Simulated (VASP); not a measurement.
# Si (I4/mmm) in VASP: single point with PBE+D3(BJ)

Aim: the single point of Si with PBE+D3(BJ).

Program: VASP 6.6.1. These are calculated values, not measurements. Logs are shortened: lines on timing, memory, paths and dates and some standing lists are left out, and cuts for length are marked.

### Step 1. The cell of the first run

The structure is tetragonal, space group I4/mmm (No. 139). Conventional cell: a = 2.994 Å, b = 2.994 Å, c = 2.852 Å, α = 90.00°, β = 90.00°, γ = 90.00°. Within 3.4 Å of Si (site symmetry 4/mmm) lie 14 Si at 2.55 to 2.99 Å.

### Step 2. Single point, PBE+D3(BJ) (strain -0.080 along x and y, +0.080 along z)

Input file INCAR:

```
PREC = Accurate
ENCUT = 520
EDIFF = 1E-6
ISMEAR = 0
SIGMA = 0.15
LREAL = False
LASPH = True
NELM = 100
ALGO = Normal
ISIF = 2
LWAVE = False
LCHARG = True
GGA = PE
IVDW = 12
LELF = True
LVHAR = True
NBANDS = 8
```

Input file KPOINTS:

```
regular mesh
0
Gamma
  22 22 22
```

Input file POSCAR:

```
Si
1.0
   -1.4967617356      1.4967617356      1.4259562380
    1.4967617356     -1.4967617356      1.4259562380
    1.4967617356      1.4967617356     -1.4259562380
Si
1
Direct
    0.0000000000      0.0000000000      0.0000000000
```

Potentials or basis: VASP PAW PBE potentials, release 64 (Si).

On the command line:

```sh
$ cat potpaw_PBE.64/Si/POTCAR > POTCAR
$ mpirun -np 1 vasp_std > vasp.out
```

OUTCAR:

```text
PREC = Accurate
   ENCUT = 520
   EDIFF = 1E-6
   ISMEAR = 0
   LREAL = False
   LASPH = True
   NELM = 100
   ISIF = 2
   GGA = PE
   IVDW = 12
 IVDW          = 12

 ion  position               nearest neighbor table
   1  0.000  0.000  0.000-

  LATTYP: Found a body centered tetragonal cell.
 ALAT       =     2.9935234712
 C/A-ratio  =     0.9526942092

  Lattice vectors:

 A1 = (  -1.4967617356,   1.4967617356,   1.4259562380)
 A2 = (   1.4967617356,  -1.4967617356,   1.4259562380)
 A3 = (   1.4967617356,   1.4967617356,  -1.4259562380)

Analysis of symmetry for initial positions (statically):
=====================================================================
 Subroutine PRICEL returns:
 Original cell was already a primitive cell.

 Routine SETGRP: Setting up the symmetry group for a
 body centered tetragonal supercell.

 Subroutine GETGRP returns: Found 16 space group operations
 (whereof 16 operations were pure point group operations)
 out of a pool of 16 trial point group operations.

The static configuration has the point symmetry D_4h.

Analysis of symmetry for dynamics (positions and initial velocities):
=====================================================================
 Subroutine PRICEL returns:
 Original cell was already a primitive cell.

 Routine SETGRP: Setting up the symmetry group for a
 body centered tetragonal supercell.

 Subroutine GETGRP returns: Found 16 space group operations
 (whereof 16 operations were pure point group operations)
 out of a pool of 16 trial point group operations.

The dynamic configuration has the point symmetry D_4h.

 Subroutine INISYM returns: Found 16 space group operations
 (whereof 16 operations are pure point group operations),
 and found     1 'primitive' translations

----------------------------------------------------------------------------------------

                                     Primitive cell

  volume of cell :      12.7783

  direct lattice vectors                    reciprocal lattice vectors
    -1.496761736  1.496761736  1.425956238     0.000000000  0.334054505  0.350641897
     1.496761736 -1.496761736  1.425956238     0.334054505  0.000000000  0.350641897
     1.496761736  1.496761736 -1.425956238     0.334054505  0.334054505  0.000000000

  length of vectors
     2.552242657  2.552242657  2.552242657     0.484295521  0.484295521  0.472424411

  position of ions in fractional coordinates (direct lattice)
     0.000000000  0.000000000  0.000000000

  ion indices of the primitive-cell ions
   primitive index   ion index
                 1           1

----------------------------------------------------------------------------------------

 KPOINTS: regular mesh

Automatic generation of k-mesh.
 Grid dimensions read from file:
 generate k-points for:   22   22   22

 Generating k-lattice:

  Cartesian coordinates                     Fractional coordinates (reciprocal lattice)
     0.000000000  0.015184296  0.015938268     0.045454545  0.000000000  0.000000000
     0.015184296  0.000000000  0.015938268     0.000000000  0.045454545  0.000000000
     0.015184296  0.015184296  0.000000000     0.000000000  0.000000000  0.045454545

  Length of vectors
     0.022013433  0.022013433  0.021473837

  Shift w.r.t. Gamma in fractional coordinates (k-lattice)
     0.000000000  0.000000000  0.000000000

 Subroutine IBZKPT returns following result:
 ===========================================

 Found    834 irreducible k-points:

 Following reciprocal coordinates:
            Coordinates               Weight
  0.000000  0.000000  0.000000      1.000000
  0.045455  0.000000  0.000000      8.000000
  0.090909  0.000000  0.000000      8.000000
  0.136364  0.000000  0.000000      8.000000
  0.181818 -0.000000  0.000000      8.000000
  0.227273 -0.000000  0.000000      8.000000
[... 16 lines left out ...]
  0.500000  0.045455 -0.000000     16.000000
 -0.454545  0.045455 -0.000000     16.000000
 [... further k-points ...]
   k-points           NKPTS =    834   k-points in BZ     NKDIM =    834   number of bands    NBANDS=      8
   number of dos      NEDOS =    301   number of ions     NIONS =      1
   total plane-waves  NPLWV =   8000
   dimension x,y,z NGX =    20 NGY =   20 NGZ =   20
   dimension x,y,z NGXF=    40 NGYF=   40 NGZF=   40
   ions per type =               1
   NGX,Y,Z   is equivalent  to a cutoff of  13.03, 13.03, 13.03 a.u.
   NGXF,Y,Z  is equivalent  to a cutoff of  26.05, 26.05, 26.05 a.u.
 SYSTEM =  unknown system
   PREC   = accura    normal or accurate (medium, high low for compatibility)
   ISTART =      0    job   : 0-new  1-cont  2-samecut
   ICHARG =      2    charge: 1-file 2-atom 10-const
   ISPIN  =      1    spin polarized calculation?
   LNONCOLLINEAR =      F non collinear calculations
   LSORBIT =      F    spin-orbit coupling
   LASPH  =      T    aspherical Exc in radial PAW
   ENCUT  =  520.0 eV  38.22 Ry    6.18 a.u.   4.75  4.75  4.75*2*pi/ulx,y,z
   NELM   =    100;   NELMIN=  2; NELMDL= -5     # of ELM steps
   EDIFF  = 0.1E-05   stopping-criterion for ELM
   LREAL  =      F    real-space projection
   EDIFFG = 0.1E-04   stopping-criterion for IOM
   NSW    =      0    number of steps for IOM
   IBRION =     -1    ionic relax: 0-MD 1-quasi-New 2-CG
   NFREE  =      0    steps in history (QN), initial steepest desc. (CG)
   ISIF   =      2    stress and relaxation
   ISYM   =      2    0-nonsym 1-usesym 2-fastsym
   POTIM  = 0.5000    time-step for ionic-motion
   TEBEG  =    0.0;   TEEND  =   0.0 temperature during run
   PSTRESS=    0.0 pullay stress
   NELECT =       4.0000    total number of electrons
   NUPDOWN=      -1.0000    fix difference up-down
   EMIN   =  10.00;   EMAX   =-10.00  energy-range for DOS
   EFERMI =   0.00;   METHOD = LEGACY
   ISMEAR =     0;   SIGMA  =   0.15  broadening in eV -4-tet -1-fermi 0-gaus
   EFERMI_NEDOS =   21; number of points for ismear=-14 and -15
   IALGO  =     38    algorithm
   IMIX   =      4    mixing-type and parameters
     AMIX     =   0.40;   BMIX     =  1.00
     AMIX_MAG =   1.60;   BMIX_MAG =  1.00
  volume/ion in A,a.u.               =      12.78        86.23
  Fermi-wavevector in a.u.,A,eV,Ry     =   1.111572  2.100567 16.811258  1.235593
  Thomas-Fermi vector in A             =   2.248137
   LORBIT       =      0    0 simple, 1 ext, 2 COOP (PROOUT), +10 PAW based schemes
   GGA     = PE    functional components
   LHFCALC =     F    Hartree Fock is set to
   AEXX    =    0.0000 exact exchange contribution
   IVDW    =    12    specifies the selected vdW correction
   LEPSILON=     F    determine dielectric tensor
   LRPA    =     F    only Hartree local field effects (RPA)
 non-spin polarized calculation
 Gauss-broadening in eV      SIGMA  =   0.15
  energy-cutoff  :      520.00
  volume of cell :       12.78
 maximum number of plane-waves:       362
   NGX =  9   NGY =  9   NGZ =  9

 number of electron       4.0000000 magnetization

 Free energy of the ion-electron system (eV)
  ---------------------------------------------------
  ext. energy  EPLUGINS =         0.00000000
  ---------------------------------------------------
  free energy    TOTEN  =        -4.82667697 eV

  energy without entropy =       -4.82208647  energy(sigma->0) =       -4.82438172

 E-fermi :  11.7681     XC(G=0): -11.7047

 val. band max:       11.7615526282   @ k =  -0.3182   0.4091   0.2727
 cond. band min:      11.7713920666   @ k =  -0.4545   0.5000   0.4091
 fundamental gap:      0.0098394384
 Fermi energy:        11.7681032705

 k-point     1 :       0.0000    0.0000    0.0000
  band No.  band energies     occupation
      1      -3.7483      2.00000
      2      24.0987      0.00000
      3      24.7969      0.00000
      4      24.7969      0.00000
      5      25.3859      0.00000
      6      25.3975      0.00000
      7      25.3975      0.00000
      8      28.0819      0.00000

 k-point     2 :       0.0455    0.0000    0.0000
  band No.  band energies     occupation
      1      -3.6777      2.00000
      2      23.3240      0.00000
      3      23.8136      0.00000
      4      24.6575      0.00000
      5      24.8479      0.00000
      6      26.1546      0.00000
      7      26.2089      0.00000
      8      28.0408      0.00000

 k-point     3 :       0.0909    0.0000    0.0000
  band No.  band energies     occupation
      1      -3.4662      2.00000
      2      22.0129      0.00000
      3      22.2934      0.00000
      4      23.9993      0.00000
      5      24.2750      0.00000
      6      26.4574      0.00000
      7      27.5184      0.00000
      8      28.0298      0.00000

 k-point     4 :       0.1364    0.0000    0.0000
  band No.  band energies     occupation
      1      -3.1142      2.00000
      2      19.9347      0.00000
      3      21.3439      0.00000
      4      23.1588      0.00000
      5      23.5947      0.00000
      6      25.9347      0.00000
      7      28.4869      0.00000
      8      29.0122      0.00000

 k-point     5 :       0.1818   -0.0000    0.0000
  band No.  band energies     occupation
      1      -2.6223      2.00000
      2      17.7710      0.00000
      3      20.5028      0.00000
      4      22.2984      0.00000
      5      22.9082      0.00000
      6      25.2126      0.00000
      7      29.0662      0.00000
      8      29.4713      0.00000
[... 177 lines left out ...]
 k-point    22 :       0.4545    0.0455    0.0000
  band No.  band energies     occupation
      1       3.9630      2.00000
      2       5.3993      2.00000
      3      17.1364      0.00000
      4      18.6202      0.00000
      5      21.0720      0.00000
      6      22.9627      0.00000
      7      32.5847      0.00000
      8      35.3184      0.00000

 k-point    23 :       0.5000    0.0455   -0.0000
  band No.  band energies     occupation
      1       3.8940      2.00000
      2       5.4744      2.00000
      3      17.0819      0.00000
      4      18.6753      0.00000
      5      21.0354      0.00000
      6      23.0139      0.00000
      7      33.1873      0.00000
      8      34.7492      0.00000

 k-point    24 :      -0.4545    0.0455   -0.0000
  band No.  band energies     occupation
      1       2.5389      2.00000
      2       7.0841      2.00000
      3      17.1470      0.00000
      4      18.8553      0.00000
      5      21.1176      0.00000
      6      23.1825      0.00000
      7      33.0734      0.00000
      8      34.0084      0.00000

 [... further k-points ...]

------------------------ aborting loop because EDIFF is reached ----------------------------------------

 Edisp (eV)   -0.48683

 E8    (eV) :    -0.1991

  FORCE on cell =-STRESS in cart. coord.  units (eV):
  Direction    XX          YY          ZZ          XY          YZ          ZX
  --------------------------------------------------------------------------------------
  -------------------------------------------------------------------------------------
  Total       0.99890     0.99890     0.46695     0.00000     0.00000     0.00000
  in kB     125.24473   125.24473    58.54731     0.00000     0.00000     0.00000
  external pressure =      103.01 kB  Pullay stress =        0.00 kB

 VOLUME and BASIS-vectors are now :
 -----------------------------------------------------------------------------
  energy-cutoff  :      520.00
  volume of cell :       12.78
      direct lattice vectors                 reciprocal lattice vectors
    -1.496761736  1.496761736  1.425956238     0.000000000  0.334054505  0.350641897
     1.496761736 -1.496761736  1.425956238     0.334054505  0.000000000  0.350641897
     1.496761736  1.496761736 -1.425956238     0.334054505  0.334054505  0.000000000

 POSITION                                       TOTAL-FORCE (eV/Angst)
 -----------------------------------------------------------------------------------
      0.00000      0.00000      0.00000         0.000000      0.000000      0.000000
 -----------------------------------------------------------------------------------
    total drift:                                0.000000      0.000000     -0.000000

  FREE ENERGIE OF THE ION-ELECTRON SYSTEM (eV)
  ---------------------------------------------------
  free  energy   TOTEN  =        -5.3135051383 eV

  energy  without entropy=       -5.3089146381  energy(sigma->0) =       -5.31120989
```

Wall time 76 s (1 thread of Intel Xeon 8259CL, shared host); peak memory 0.19 GiB.

What came out:

```
Free energy                : -5.3135 eV
Pressure                   : 10.3 GPa
Band gap on the k mesh     : zero (bands 2 and 3 overlap by 16.55 eV)
Dispersion energy per atom : -0.487 eV
```

Stress tensor (GPa, compression positive):
```
12.52  0.00  0.00
 0.00 12.52  0.00
 0.00  0.00  5.85
```

Levels at points of the mesh, in eV from the Fermi level:
```
           k point  band 1  band 2  band 3  band 4  band 5  band 6
(0.00, 0.00, 0.00)  -15.52   12.33   13.03   13.03   13.62   13.63
(0.50, 0.00, 0.00)   -7.27   -7.03    6.02    7.31    8.59   10.61
(0.50, 0.50, 0.00)   -7.60   -7.51    7.03    8.51    9.97   11.27
(0.50, 0.50, 0.50)   -1.03   -1.03    0.52    1.46    1.61    3.36
```

Caveat: the cell differs from its parent crystal (strain -0.080 along x and y, +0.080 along z); the cell stands under pressure.
